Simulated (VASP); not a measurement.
# CeAg (P4/mmm) in VASP: further runs, part 3 of 3

VASP 6.6.1. The steps go on from the part before.

### Step 6. Single point, PBE, collinear spin, ferromagnetic start

run.py

```python
from ase.calculators.vasp import Vasp
from ase.dft.bandgap import bandgap
from ase.io import read

atoms = read('CeAg.xyz')
atoms.set_initial_magnetic_moments([1.0, 0.0])
calc = Vasp(
    directory='calc',
    xc='pbe',
    pp='PBE',
    setups='recommended',
    prec='Accurate',
    encut=520,
    ediff=1e-06,
    ismear=0,
    sigma=0.02,
    lreal=False,
    lasph=True,
    nelm=150,
    algo='Normal',
    isif=2,
    lwave=False,
    lcharg=False,
    ispin=2,
    lorbit=11,
    lmaxmix=6,
    kpts=[7, 7, 7],
    gamma=True,
)
atoms.calc = calc

print('energy (eV):', atoms.get_potential_energy())
print('free energy (eV):', atoms.get_potential_energy(force_consistent=True))
print('forces (eV/A):')
print(atoms.get_forces())
print('stress (eV/A^3, Voigt):', atoms.get_stress())
print('Fermi level (eV):', calc.get_fermi_level())
print('moment (muB):', atoms.get_magnetic_moment())
print('site moments (muB):', atoms.get_magnetic_moments())
gap, top, bottom = bandgap(calc)
print('band gap (eV):', gap, 'from (spin, k, band)', top, 'to', bottom)
```

CeAg.xyz

```xyz
2
Lattice="3.7390000000 0.0000000000 0.0000000000 0.0000000000 3.7390000000 0.0000000000 0.0000000000 0.0000000000 3.8110000000" Properties=species:S:1:pos:R:3 pbc="T T T"
Ce     1.8695000000      1.8695000000      1.9055000000
Ag     0.0000000000      0.0000000000      0.0000000000
```

Potentials or basis: VASP PAW PBE potentials, release 64 (Ce, Ag).

Started as:

```sh
$ python run.py
```

Log:

```text
energy (eV): -8.75947852
free energy (eV): -8.76075482
forces (eV/A):
[[0. 0. 0.]
 [0. 0. 0.]]
stress (eV/A^3, Voigt): [ 0.00783782  0.00783782  0.00276352 -0.          0.         -0.        ]
Fermi level (eV): 7.31310303
moment (muB): 1.5350303
site moments (muB): [1.162 0.037]
band gap (eV): 0.0 from (spin, k, band) (None, None, None) to (None, None, None)
```

OUTCAR:

```text
ENCUT = 520.000000
   EDIFF = 1.00e-06
   GGA = PE
   PREC = Accurate
   ISIF = 2
   ISMEAR = 0
   ISPIN = 2
   LORBIT = 11
   NELM = 150
   LASPH = .TRUE.
   LREAL = .FALSE.

 ion  position               nearest neighbor table
   1  0.500  0.500  0.500-   2 3.26   2 3.26   2 3.26   2 3.26   2 3.26   2 3.26   2 3.26   2 3.26

   2  0.000  0.000  0.000-   1 3.26   1 3.26   1 3.26   1 3.26   1 3.26   1 3.26   1 3.26   1 3.26

  LATTYP: Found a simple tetragonal cell.
 ALAT       =     3.7390000000
 C/A-ratio  =     1.0192564857

  Lattice vectors:

 A1 = (   3.7390000000,   0.0000000000,   0.0000000000)
 A2 = (   0.0000000000,   3.7390000000,   0.0000000000)
 A3 = (   0.0000000000,   0.0000000000,   3.8110000000)

Analysis of symmetry for initial positions (statically):
=====================================================================
 Subroutine PRICEL returns:
 Original cell was already a primitive cell.

[... 654 lines left out ...]
 k-point     1 :       0.0000    0.0000    0.0000
  band No.  band energies     occupation
      1     -27.1539      1.00000
      2      -9.7655      1.00000
      3      -9.7192      1.00000
      4      -9.7192      1.00000
      5       2.0274      1.00000
      6       2.0464      1.00000
[... 435 lines left out ...]
      5       2.2254      1.00000
      6       2.2947      1.00000
[... 8 lines left out ...]
     15       8.2768      0.00000
     16       8.3096      0.00000

 [... further k-points ...]
[... 5 lines left out ...]
  --------------------------------------------------------------------------------------
  -------------------------------------------------------------------------------------
  Total       -0.4175849     -0.4175849     -0.1472353      0.0000000      0.0000000     -0.0000000
  in kB      -12.5575663    -12.5575663     -4.4276440      0.0000000      0.0000000     -0.0000000
  external PRESSURE =      -9.8475922 kB  Pullay stress =       0.0000000 kB

 VOLUME and BASIS-vectors are now :
 -----------------------------------------------------------------------------
  energy-cutoff  :      520.00
  volume of cell :       53.28
      direct lattice vectors                 reciprocal lattice vectors
     3.739000000  0.000000000  0.000000000     0.267451190  0.000000000  0.000000000
     0.000000000  3.739000000  0.000000000     0.000000000  0.267451190  0.000000000
     0.000000000  0.000000000  3.811000000     0.000000000  0.000000000  0.262398321

 POSITION                                       TOTAL-FORCE (eV/Angst)
 -----------------------------------------------------------------------------------
      1.86950      1.86950      1.90550         0.000000      0.000000      0.000000
      0.00000      0.00000      0.00000         0.000000      0.000000      0.000000
 -----------------------------------------------------------------------------------
    total drift:                               -0.000000      0.000000      0.000000

  FREE ENERGIE OF THE ION-ELECTRON SYSTEM (eV)
  ---------------------------------------------------
  free  energy   TOTEN  =        -8.7607548231 eV

  energy  without entropy=       -8.7582022151  energy(sigma->0) =       -8.75947852

 total charge

# of ion       s       p       d       f       tot
--------------------------------------------------
    1        2.075   5.665   0.781   1.080   9.600
    2        0.570   0.252   9.067   0.000   9.890
--------------------------------------------------
tot          2.645   5.917   9.848   1.080  19.490

 magnetization (x)

# of ion       s       p       d       f       tot
--------------------------------------------------
    1        0.007   0.000   0.214   0.942   1.162
    2       -0.003   0.028   0.012   0.000   0.037
--------------------------------------------------
tot          0.004   0.029   0.225   0.942   1.200
```

INCAR:

```text
ENCUT = 520.000000
SIGMA = 0.020000
EDIFF = 1.00e-06
ALGO = Normal
GGA = PE
PREC = Accurate
ISIF = 2
ISMEAR = 0
ISPIN = 2
LMAXMIX = 6
LORBIT = 11
NELM = 150
LASPH = .TRUE.
LCHARG = .FALSE.
LWAVE = .FALSE.
LREAL = .FALSE.
MAGMOM = 1*1.0000 1*0.0000
```

Wall time 65 s (1 thread of AMD EPYC 9R45 (Zen 5), shared host); peak memory 0.19 GiB.

Results:

```yaml
Free_energy: -8.7608 eV
Pressure: -1.0 GPa
Band_gap_on_the_k_mesh: none (metal or under the smearing width)
Net_moment: 1.54 μB per cell
Site_moments: Ce +1.16; Ag +0.04 μB
Valence_electrons_inside_the_program's_atomic_spheres: Ce 9.60; Ag 9.89
```

Levels at points of the mesh, in eV from the Fermi level:
Spin up:
| k point | band 9 | band 10 | band 11 | band 12 | band 13 | band 14 | band 15 | band 16 |
| --- | --- | --- | --- | --- | --- | --- | --- | --- |
| (0.00, 0.00, 0.00) | -4.70 | -4.67 | -0.11 | 0.03 | 0.03 | 0.03 | 0.24 | 0.24 |
Spin down:
```tsv
k point	band 8	band 9	band 10	band 11	band 12	band 13
(0.00, 0.00, 0.00)	-4.68	-4.68	-4.65	0.59	0.67	0.80
```

Caveat: the magnetic or orbital state may not be the lowest; spin-orbit coupling is left out, which moves the levels of the heavy elements; without U or exact exchange the f levels are misplaced, which can shift volumes. The state reached can hang on the start; a lower one may exist.

### Step 7. The reference run

An earlier run on the cell as given: functional PBE; potentials or basis VASP PAW PBE potentials, release 64 (Ce, Ag); cutoff 520 eV; k mesh 7 × 7 × 7; occupations fermi-dirac, width 0.05 eV; collinear spin, ferromagnetic start; starting moments [1.0, 0.0] μB.

- Pressure: -1.2 GPa
- Band gap on the k mesh: none (metal or under the smearing width)
- Net moment: 1.38 μB per cell
- Site moments: Ce +1.07; Ag +0.03 μB
- Valence electrons inside the program's atomic spheres: Ce 9.59; Ag 9.89

### Step 8. Overview

| level | spin | k mesh | smearing | gap on the mesh (eV) | pressure (GPa) | moment (μB) |
| --- | --- | --- | --- | --- | --- | --- |
| RPBE | collinear, ferromagnetic start | 7 × 7 × 7 | gaussian 0.05 eV | none | 1.3 | 1.54 |
| PBEsol+rVV10 | collinear, ferromagnetic start, SOC | 5 × 5 × 5 | methfessel-paxton 0.2 eV | - | -5.1 | 1.04 |
| PBE | collinear, ferromagnetic start | 7 × 7 × 7 | gaussian 0.02 eV | none | -1.0 | 1.54 |
| PBE | collinear, ferromagnetic start | 7 × 7 × 7 | fermi-dirac 0.05 eV | none | -1.2 | 1.38 |

Alike in all rows: task single point; potentials or basis VASP PAW PBE potentials, release 64 (Ce, Ag); cell as given; cutoff (eV) 520.

Every run on the cell as given and a fine mesh finds a metal. The pressure there spans -5.1 GPa (PBEsol+rVV10) to 1.3 GPa (RPBE); a positive pressure means that this level wants a larger cell, a negative one a smaller.

Caveats: the magnetic or orbital state may not be the lowest; without U or exact exchange the f levels are misplaced, which can shift volumes; spin-orbit coupling is left out, which moves the levels of the heavy elements (some runs); the PAW data sets were made with another functional, which shifts forces and pressure a little (some runs).

Absolute energies hang on the potentials; compare differences alone.
